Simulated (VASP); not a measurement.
# ScPd3 (Pm-3m) in VASP: a series of runs

ScPd3 is run at these levels: r2SCAN; tasks: single point.

Everything below comes from runs of VASP 6.6.1. Logs are shortened: lines on timing, memory, paths and dates and some standing lists are left out, and cuts for length are marked.

## Step 1: The cell of the first run

The structure is cubic, space group Pm-3m (No. 221). The conventional cell has a = 3.808 Å, b = 3.808 Å, c = 3.808 Å, α = 90.00°, β = 90.00°, γ = 90.00°. Within 3.6 Å of Sc (site symmetry m-3m) lie 12 Pd at 2.69 Å. Pd (site symmetry 4/mmm) has 4 Sc at 2.69 Å and 8 Pd at 2.69 Å within 3.6 Å.

## Step 2: Single point, r2SCAN (13.81 Å³/atom)

File POSCAR:

```
ScPd3
1.0
    3.8084499816      0.0000000000      0.0000000000
    0.0000000000      3.8084499816      0.0000000000
    0.0000000000      0.0000000000      3.8084499816
Sc Pd
1 3
Direct
    0.0000000000      0.0000000000      0.0000000000
    0.0000000000      0.5000000000      0.5000000000
    0.5000000000      0.0000000000      0.5000000000
    0.5000000000      0.5000000000      0.0000000000
```

File INCAR.step1:

```
PREC = Accurate ; ENCUT = 520
ISMEAR = 0 ; SIGMA = 0.1
LREAL = F ; LASPH = T
NELM = 100 ; NBANDS = 28
GGA = PE ; ALGO = Normal
EDIFF = 1E-4 ; LWAVE = T
LCHARG = F
```

File INCAR.step2:

```
PREC = Accurate ; ENCUT = 520
EDIFF = 1E-7 ; ISMEAR = 0
SIGMA = 0.1 ; LREAL = F
LASPH = T ; NELM = 100
ALGO = Normal ; ISIF = 2
LWAVE = F ; LCHARG = F
METAGGA = R2SCAN ; LMIXTAU = T
NBANDS = 28 ; ISTART = 1
```

File KPOINTS:

```
Automatic mesh
0
Gamma
  10 10 10
```

Potentials or basis: VASP PAW PBE potentials, release 64 (Sc_sv, Pd).

Started as:

```
$ cat potpaw_PBE.64/Sc_sv/POTCAR potpaw_PBE.64/Pd/POTCAR > POTCAR
$ cp INCAR.step1 INCAR
$ mpirun -np 1 vasp_std > vasp.out
$ cp INCAR.step2 INCAR
$ mpirun -np 1 vasp_std > vasp.out
```

OUTCAR:

```text
PREC = Accurate
   ENCUT = 520
   EDIFF = 1E-7
   ISMEAR = 0
   LREAL = F
   LASPH = T
   NELM = 100
   ISIF = 2
   METAGGA = R2SCAN
   ISTART = 1

 ion  position               nearest neighbor table
   1  0.000  0.000  0.000-   2 2.69   3 2.69   4 2.69   2 2.69   3 2.69   2 2.69   4 2.69   2 2.69
                             3 2.69   4 2.69   3 2.69   4 2.69
   2  0.000  0.500  0.500-   1 2.69   3 2.69   4 2.69   1 2.69   4 2.69   1 2.69   3 2.69   1 2.69
                             3 2.69   4 2.69   4 2.69   3 2.69
   3  0.500  0.000  0.500-   1 2.69   2 2.69   4 2.69   1 2.69   4 2.69   2 2.69   4 2.69   4 2.69
                             1 2.69   2 2.69   1 2.69   2 2.69
   4  0.500  0.500  0.000-   1 2.69   2 2.69   3 2.69   2 2.69   3 2.69   1 2.69   3 2.69   3 2.69
                             1 2.69   2 2.69   2 2.69   1 2.69

  LATTYP: Found a simple cubic cell.
 ALAT       =     3.8084499816

  Lattice vectors:

 A1 = (   3.8084499816,   0.0000000000,   0.0000000000)
 A2 = (   0.0000000000,   3.8084499816,   0.0000000000)
 A3 = (   0.0000000000,   0.0000000000,   3.8084499816)

Analysis of symmetry for initial positions (statically):
=====================================================================
 Subroutine PRICEL returns:
 Original cell was already a primitive cell.

 Routine SETGRP: Setting up the symmetry group for a
 simple cubic supercell.

 Subroutine GETGRP returns: Found 48 space group operations
 (whereof 48 operations were pure point group operations)
 out of a pool of 48 trial point group operations.

The static configuration has the point symmetry O_h .

Analysis of symmetry for dynamics (positions and initial velocities):
=====================================================================
 Subroutine PRICEL returns:
 Original cell was already a primitive cell.

 Routine SETGRP: Setting up the symmetry group for a
 simple cubic supercell.

 Subroutine GETGRP returns: Found 48 space group operations
 (whereof 48 operations were pure point group operations)
 out of a pool of 48 trial point group operations.

The dynamic configuration has the point symmetry O_h .

 Subroutine INISYM returns: Found 48 space group operations
 (whereof 48 operations are pure point group operations),
 and found     1 'primitive' translations

----------------------------------------------------------------------------------------

                                     Primitive cell

  volume of cell :      55.2389

  direct lattice vectors                    reciprocal lattice vectors
     3.808449982  0.000000000  0.000000000     0.262574014  0.000000000  0.000000000
     0.000000000  3.808449982  0.000000000     0.000000000  0.262574014  0.000000000
     0.000000000  0.000000000  3.808449982     0.000000000  0.000000000  0.262574014

  length of vectors
     3.808449982  3.808449982  3.808449982     0.262574014  0.262574014  0.262574014

  position of ions in fractional coordinates (direct lattice)
     0.000000000  0.000000000  0.000000000
     0.000000000  0.500000000  0.500000000
     0.500000000  0.000000000  0.500000000
     0.500000000  0.500000000  0.000000000

  ion indices of the primitive-cell ions
   primitive index   ion index
                 1           1
                 2           2
                 3           3
                 4           4

----------------------------------------------------------------------------------------

 KPOINTS: Automatic mesh

Automatic generation of k-mesh.
 Grid dimensions read from file:
 generate k-points for:   10   10   10

 Generating k-lattice:

  Cartesian coordinates                     Fractional coordinates (reciprocal lattice)
     0.026257401  0.000000000  0.000000000     0.100000000  0.000000000  0.000000000
     0.000000000  0.026257401  0.000000000     0.000000000  0.100000000  0.000000000
     0.000000000  0.000000000  0.026257401     0.000000000  0.000000000  0.100000000

  Length of vectors
     0.026257401  0.026257401  0.026257401

  Shift w.r.t. Gamma in fractional coordinates (k-lattice)
     0.000000000  0.000000000  0.000000000

 Subroutine IBZKPT returns following result:
 ===========================================

 Found     56 irreducible k-points:

 Following reciprocal coordinates:
            Coordinates               Weight
  0.000000  0.000000  0.000000      1.000000
  0.100000  0.000000  0.000000      6.000000
  0.200000  0.000000  0.000000      6.000000
  0.300000  0.000000  0.000000      6.000000
  0.400000  0.000000  0.000000      6.000000
  0.500000  0.000000  0.000000      3.000000
[... 16 lines left out ...]
  0.200000  0.100000  0.100000     24.000000
  0.300000  0.100000  0.100000     24.000000
 [... further k-points ...]
   k-points           NKPTS =     56   k-points in BZ     NKDIM =     56   number of bands    NBANDS=     28
   number of dos      NEDOS =    301   number of ions     NIONS =      4
   total plane-waves  NPLWV =  21952
   dimension x,y,z NGX =    28 NGY =   28 NGZ =   28
   dimension x,y,z NGXF=    56 NGYF=   56 NGZF=   56
   ions per type =               1   3
   NGX,Y,Z   is equivalent  to a cutoff of  12.22, 12.22, 12.22 a.u.
   NGXF,Y,Z  is equivalent  to a cutoff of  24.45, 24.45, 24.45 a.u.
 SYSTEM =  unknown system
   PREC   = accura    normal or accurate (medium, high low for compatibility)
   ISTART =      1    job   : 0-new  1-cont  2-samecut
   ICHARG =      0    charge: 1-file 2-atom 10-const
   ISPIN  =      1    spin polarized calculation?
   LNONCOLLINEAR =      F non collinear calculations
   LSORBIT =      F    spin-orbit coupling
   LASPH  =      T    aspherical Exc in radial PAW
   ENCUT  =  520.0 eV  38.22 Ry    6.18 a.u.   7.08  7.08  7.08*2*pi/ulx,y,z
   NELM   =    100;   NELMIN=  2; NELMDL=  0     # of ELM steps
   EDIFF  = 0.1E-06   stopping-criterion for ELM
   LREAL  =      F    real-space projection
   EDIFFG = 0.1E-05   stopping-criterion for IOM
   NSW    =      0    number of steps for IOM
   IBRION =     -1    ionic relax: 0-MD 1-quasi-New 2-CG
   NFREE  =      0    steps in history (QN), initial steepest desc. (CG)
   ISIF   =      2    stress and relaxation
   ISYM   =      2    0-nonsym 1-usesym 2-fastsym
   POTIM  = 0.5000    time-step for ionic-motion
   TEBEG  =    0.0;   TEEND  =   0.0 temperature during run
   PSTRESS=    0.0 pullay stress
   NELECT =      41.0000    total number of electrons
   NUPDOWN=      -1.0000    fix difference up-down
   EMIN   =  10.00;   EMAX   =-10.00  energy-range for DOS
   EFERMI =   0.00;   METHOD = LEGACY
   ISMEAR =     0;   SIGMA  =   0.10  broadening in eV -4-tet -1-fermi 0-gaus
   EFERMI_NEDOS =   21; number of points for ismear=-14 and -15
   IALGO  =     38    algorithm
   IMIX   =      4    mixing-type and parameters
     AMIX     =   0.40;   BMIX     =  1.00
     AMIX_MAG =   1.60;   BMIX_MAG =  1.00
  volume/ion in A,a.u.               =      13.81        93.19
  Fermi-wavevector in a.u.,A,eV,Ry     =   1.482249  2.801045 29.892848  2.197062
  Thomas-Fermi vector in A             =   2.596059
   LORBIT       =      0    0 simple, 1 ext, 2 COOP (PROOUT), +10 PAW based schemes
   METAGGA = R2SCAN    functional components
   LHFCALC =     F    Hartree Fock is set to
   AEXX    =    0.0000 exact exchange contribution
   IVDW    =     0    specifies the selected vdW correction
   LEPSILON=     F    determine dielectric tensor
   LRPA    =     F    only Hartree local field effects (RPA)
 non-spin polarized calculation
 Gauss-broadening in eV      SIGMA  =   0.10
  energy-cutoff  :      520.00
  volume of cell :       55.24
 maximum number of plane-waves:      1504
   NGX = 15   NGY = 15   NGZ = 15

 number of electron      41.0000009 magnetization

 Free energy of the ion-electron system (eV)
  ---------------------------------------------------
  ext. energy  EPLUGINS =         0.00000000
  ---------------------------------------------------
  free energy    TOTEN  =       -83.08590694 eV

  energy without entropy =      -83.07517711  energy(sigma->0) =      -83.08054202

 E-fermi :  10.3788     XC(G=0): -14.3850

 val. band max:       10.3629015807   @ k =   0.3000   0.0000   0.0000
 cond. band min:      10.3791805668   @ k =   0.3000   0.3000   0.0000
 fundamental gap:      0.0162789860
 Fermi energy:        10.3788097431

 k-point     1 :       0.0000    0.0000    0.0000
  band No.  band energies     occupation
      1     -40.7339      2.00000
      2     -18.4525      2.00000
      3     -18.4525      2.00000
      4     -18.4525      2.00000
      5       2.6488      2.00000
      6       4.1463      2.00000
[... 20 lines left out ...]
     27      15.0341      0.00000
     28      15.0341      0.00000

 k-point     2 :       0.1000    0.0000    0.0000
  band No.  band energies     occupation
      1     -40.7333      2.00000
      2     -18.4603      2.00000
      3     -18.4536      2.00000
      4     -18.4536      2.00000
      5       2.7875      2.00000
      6       4.2282      2.00000
[... 20 lines left out ...]
     27      15.5929      0.00000
     28      15.5929      0.00000

 k-point     3 :       0.2000    0.0000    0.0000
  band No.  band energies     occupation
      1     -40.7318      2.00000
      2     -18.4808      2.00000
      3     -18.4567      2.00000
      4     -18.4567      2.00000
      5       3.1875      2.00000
      6       4.4591      2.00000
[... 20 lines left out ...]
     27      16.7011      0.00000
     28      16.7011      0.00000

 k-point     4 :       0.3000    0.0000    0.0000
  band No.  band energies     occupation
      1     -40.7299      2.00000
      2     -18.5060      2.00000
      3     -18.4604      2.00000
      4     -18.4604      2.00000
      5       3.7858      2.00000
      6       4.7735      2.00000
[... 20 lines left out ...]
     27      18.0156      0.00000
     28      18.0156      0.00000

 k-point     5 :       0.4000    0.0000    0.0000
  band No.  band energies     occupation
      1     -40.7284      2.00000
      2     -18.5263      2.00000
      3     -18.4634      2.00000
      4     -18.4634      2.00000
      5       4.3964      2.00000
      6       5.0396      2.00000
[... 20 lines left out ...]
     27      19.4019      0.00000
     28      19.4019      0.00000

 k-point     6 :       0.5000    0.0000    0.0000
  band No.  band energies     occupation
      1     -40.7278      2.00000
      2     -18.5340      2.00000
      3     -18.4646      2.00000
      4     -18.4646      2.00000
      5       4.6522      2.00000
      6       5.1773      2.00000
[... 463 lines left out ...]
      5       5.7388      2.00000
      6       5.7388      2.00000
[... 20 lines left out ...]
     27      16.1410      0.00000
     28      16.3061      0.00000

 k-point    22 :       0.1000    0.1000    0.1000
  band No.  band energies     occupation
      1     -40.7322      2.00000
      2     -18.4674      2.00000
      3     -18.4594      2.00000
      4     -18.4594      2.00000
      5       3.0535      2.00000
      6       4.3834      2.00000
[... 20 lines left out ...]
     27      15.5741      0.00000
     28      16.1237      0.00000

 k-point    23 :       0.2000    0.1000    0.1000
  band No.  band energies     occupation
      1     -40.7309      2.00000
      2     -18.4833      2.00000
      3     -18.4646      2.00000
      4     -18.4616      2.00000
      5       3.4296      2.00000
      6       4.5974      2.00000
[... 20 lines left out ...]
     27      16.5854      0.00000
     28      16.7797      0.00000

 k-point    24 :       0.3000    0.1000    0.1000
  band No.  band energies     occupation
      1     -40.7292      2.00000
      2     -18.5053      2.00000
      3     -18.4686      2.00000
      4     -18.4643      2.00000
      5       3.9912      2.00000
      6       4.8951      2.00000
[... 20 lines left out ...]
     27      17.7131      0.00000
     28      17.7597      0.00000

 [... further k-points ...]

------------------------ aborting loop because EDIFF is reached ----------------------------------------

  FORCE on cell =-STRESS in cart. coord.  units (eV):
  Direction    XX          YY          ZZ          XY          YZ          ZX
  --------------------------------------------------------------------------------------
  -------------------------------------------------------------------------------------
  Total       10.1780369     10.1780369     10.1780369     -0.0000000      0.0000000      0.0000000
  in kB      295.2091646    295.2091646    295.2091646     -0.0000000      0.0000000      0.0000000
  external PRESSURE =     295.2091646 kB  Pullay stress =       0.0000000 kB

 VOLUME and BASIS-vectors are now :
 -----------------------------------------------------------------------------
  energy-cutoff  :      520.00
  volume of cell :       55.24
      direct lattice vectors                 reciprocal lattice vectors
     3.808449982  0.000000000  0.000000000     0.262574014  0.000000000  0.000000000
     0.000000000  3.808449982  0.000000000     0.000000000  0.262574014  0.000000000
     0.000000000  0.000000000  3.808449982     0.000000000  0.000000000  0.262574014

 POSITION                                       TOTAL-FORCE (eV/Angst)
 -----------------------------------------------------------------------------------
      0.00000      0.00000      0.00000         0.000000      0.000000      0.000000
      0.00000      1.90422      1.90422         0.000000      0.000000      0.000000
      1.90422      0.00000      1.90422         0.000000      0.000000      0.000000
      1.90422      1.90422      0.00000         0.000000      0.000000      0.000000
 -----------------------------------------------------------------------------------
    total drift:                                0.000000      0.000000      0.000000

  FREE ENERGIE OF THE ION-ELECTRON SYSTEM (eV)
  ---------------------------------------------------
  free  energy   TOTEN  =       -83.0859069361 eV

  energy  without entropy=      -83.0751771117  energy(sigma->0) =      -83.08054202
```

Run time: 6.1 min. Hardware: 1 thread of Oxide Virtual Turin-like, shared host; peak memory 0.18 GiB.

Results:

| Property | Result |
| --- | --- |
| Free energy | -83.0859 eV |
| Pressure | 29.5 GPa |
| Band gap on the k mesh | zero (an odd number of electrons rules out a gap without spin polarisation) |

Caveat: the cell stands under pressure; the PAW data sets were made with another functional, which shifts forces and pressure a little.

## Step 3: Single point, r2SCAN (14.28 Å³/atom)

This run uses another cell than the first one, of 14.28 Å³/atom.

File POSCAR:

```
ScPd3
1.0
    3.8512451364      0.0000000000      0.0000000000
    0.0000000000      3.8512451364      0.0000000000
    0.0000000000      0.0000000000      3.8512451364
Sc Pd
1 3
Direct
    0.0000000000      0.0000000000      0.0000000000
    0.0000000000      0.5000000000      0.5000000000
    0.5000000000      0.0000000000      0.5000000000
    0.5000000000      0.5000000000      0.0000000000
```

File INCAR.step1:

```
PREC = Accurate
ENCUT = 520
ISMEAR = 0
SIGMA = 0.1
LREAL = F
LASPH = T
NELM = 80
NBANDS = 28
GGA = PE
ALGO = Normal
EDIFF = 1E-4
LWAVE = T
LCHARG = F
```

File INCAR.step2:

```
PREC = Accurate
ENCUT = 520
EDIFF = 1E-7
ISMEAR = 0
SIGMA = 0.1
LREAL = F
LASPH = T
NELM = 80
ALGO = Normal
ISIF = 2
LWAVE = F
LCHARG = F
METAGGA = R2SCAN
LMIXTAU = T
NBANDS = 28
ISTART = 1
```

KPOINTS is that of step 2.

Potentials or basis: VASP PAW PBE potentials, release 64 (Sc_sv, Pd).

Started as:

```
$ cat potpaw_PBE.64/Sc_sv/POTCAR potpaw_PBE.64/Pd/POTCAR > POTCAR
$ cp INCAR.step1 INCAR
$ mpirun -np 1 vasp_std > vasp.out
$ cp INCAR.step2 INCAR
$ mpirun -np 1 vasp_std > vasp.out
```

It took 8.8 min on 1 thread of Oxide Virtual Turin-like, shared host; peak memory 0.19 GiB.

It converged, with:

```yaml
Free_energy: -83.3783 eV
Pressure: 20.3 GPa
Band_gap_on_the_k_mesh: zero (an odd number of electrons rules out a gap without spin polarisation)
```

Levels at points of the mesh, in eV from the Fermi level:
```tsv
k point	band 18	band 19	band 20	band 21	band 22	band 23
(0.00, 0.00, 0.00)	0.13	0.13	0.13	3.40	3.40	3.68
(0.50, 0.00, 0.00)	-1.89	-1.85	-1.00	0.13	1.93	1.93
(0.50, 0.50, 0.00)	-2.34	-1.85	-1.62	-0.93	2.47	2.47
(0.50, 0.50, 0.50)	-0.29	-0.29	0.86	1.17	1.17	1.17
```

Caveat: the cell stands under pressure; the PAW data sets were made with another functional, which shifts forces and pressure a little.

## Step 4: Single point, r2SCAN (14.75 Å³/atom)

This run uses another cell than the first one, of 14.75 Å³/atom.

File POSCAR:

```
ScPd3
1.0
    3.8931097764      0.0000000000      0.0000000000
    0.0000000000      3.8931097764      0.0000000000
    0.0000000000      0.0000000000      3.8931097764
Sc Pd
1 3
Direct
    0.0000000000      0.0000000000      0.0000000000
    0.0000000000      0.5000000000      0.5000000000
    0.5000000000      0.0000000000      0.5000000000
    0.5000000000      0.5000000000      0.0000000000
```

File INCAR.step1:

```
ALGO = Normal
EDIFF = 1E-4
ENCUT = 520
GGA = PE
ISMEAR = 0
LASPH = T
LCHARG = F
LREAL = F
LWAVE = T
NBANDS = 28
NELM = 100
PREC = Accurate
SIGMA = 0.1
```

File INCAR.step2:

```
ALGO = Normal
EDIFF = 1E-6
ENCUT = 520
ISIF = 2
ISMEAR = 0
ISTART = 1
LASPH = T
LCHARG = T
LELF = T
LMIXTAU = T
LREAL = F
LVHAR = T
LWAVE = F
METAGGA = R2SCAN
NBANDS = 28
NELM = 100
PREC = Accurate
SIGMA = 0.1
```

File KPOINTS:

```
k-points
0
Gamma
  10 10 10
```

Started as:

```
$ cat potpaw_PBE.64/Sc_sv/POTCAR potpaw_PBE.64/Pd/POTCAR > POTCAR
$ cp INCAR.step1 INCAR
$ mpirun -np 1 vasp_std > vasp.out
$ cp INCAR.step2 INCAR
$ mpirun -np 1 vasp_std > vasp.out
```

It took 4.9 min on 1 thread of Oxide Virtual Turin-like, shared host; peak memory 0.19 GiB.

The run converged. Its results:

| Item | Value |
| --- | --- |
| Free energy | -83.5717 eV |
| Pressure | 12.7 GPa |
| Band gap on the k mesh | zero (an odd number of electrons rules out a gap without spin polarisation) |

Levels at points of the mesh, in eV from the Fermi level:
| k point | band 16 | band 17 | band 18 | band 19 | band 20 | band 21 | band 22 | band 23 | band 24 | band 25 |
| --- | --- | --- | --- | --- | --- | --- | --- | --- | --- | --- |
| (0.00, 0.00, 0.00) | -1.14 | -0.41 | 0.11 | 0.11 | 0.11 | 3.29 | 3.29 | 3.60 | 3.60 | 3.60 |
| (0.50, 0.00, 0.00) | -1.93 | -1.93 | -1.80 | -1.77 | -0.96 | 0.11 | 1.91 | 1.91 | 2.59 | 3.14 |
| (0.50, 0.50, 0.00) | -2.39 | -2.23 | -2.23 | -1.78 | -1.55 | -0.86 | 2.35 | 2.35 | 2.43 | 2.43 |
| (0.50, 0.50, 0.50) | -2.21 | -0.29 | -0.29 | -0.29 | 0.93 | 1.14 | 1.14 | 1.14 | 2.78 | 2.78 |

Caveat: the cell stands under pressure; the PAW data sets were made with another functional, which shifts forces and pressure a little.

## Step 5: The runs side by side

| cell | gap on the mesh (eV) | pressure (GPa) |
| --- | --- | --- |
| a = 3.808 Å, 4 atoms | none | 29.5 |
| a = 3.851 Å, 4 atoms | none | 20.3 |
| a = 3.893 Å, 4 atoms | none | 12.7 |

Alike in all rows: task single point; level r2SCAN; potentials or basis VASP PAW PBE potentials, release 64 (Sc_sv, Pd); no spin polarisation; k mesh 10 × 10 × 10; cutoff (eV) 520; smearing gaussian 0.1 eV.

Caveats: the cell stands under pressure; the PAW data sets were made with another functional, which shifts forces and pressure a little.

Absolute energies hang on the potentials; compare differences alone.

The gap in the log of VASP goes by the Fermi energy; the results here count the filled bands.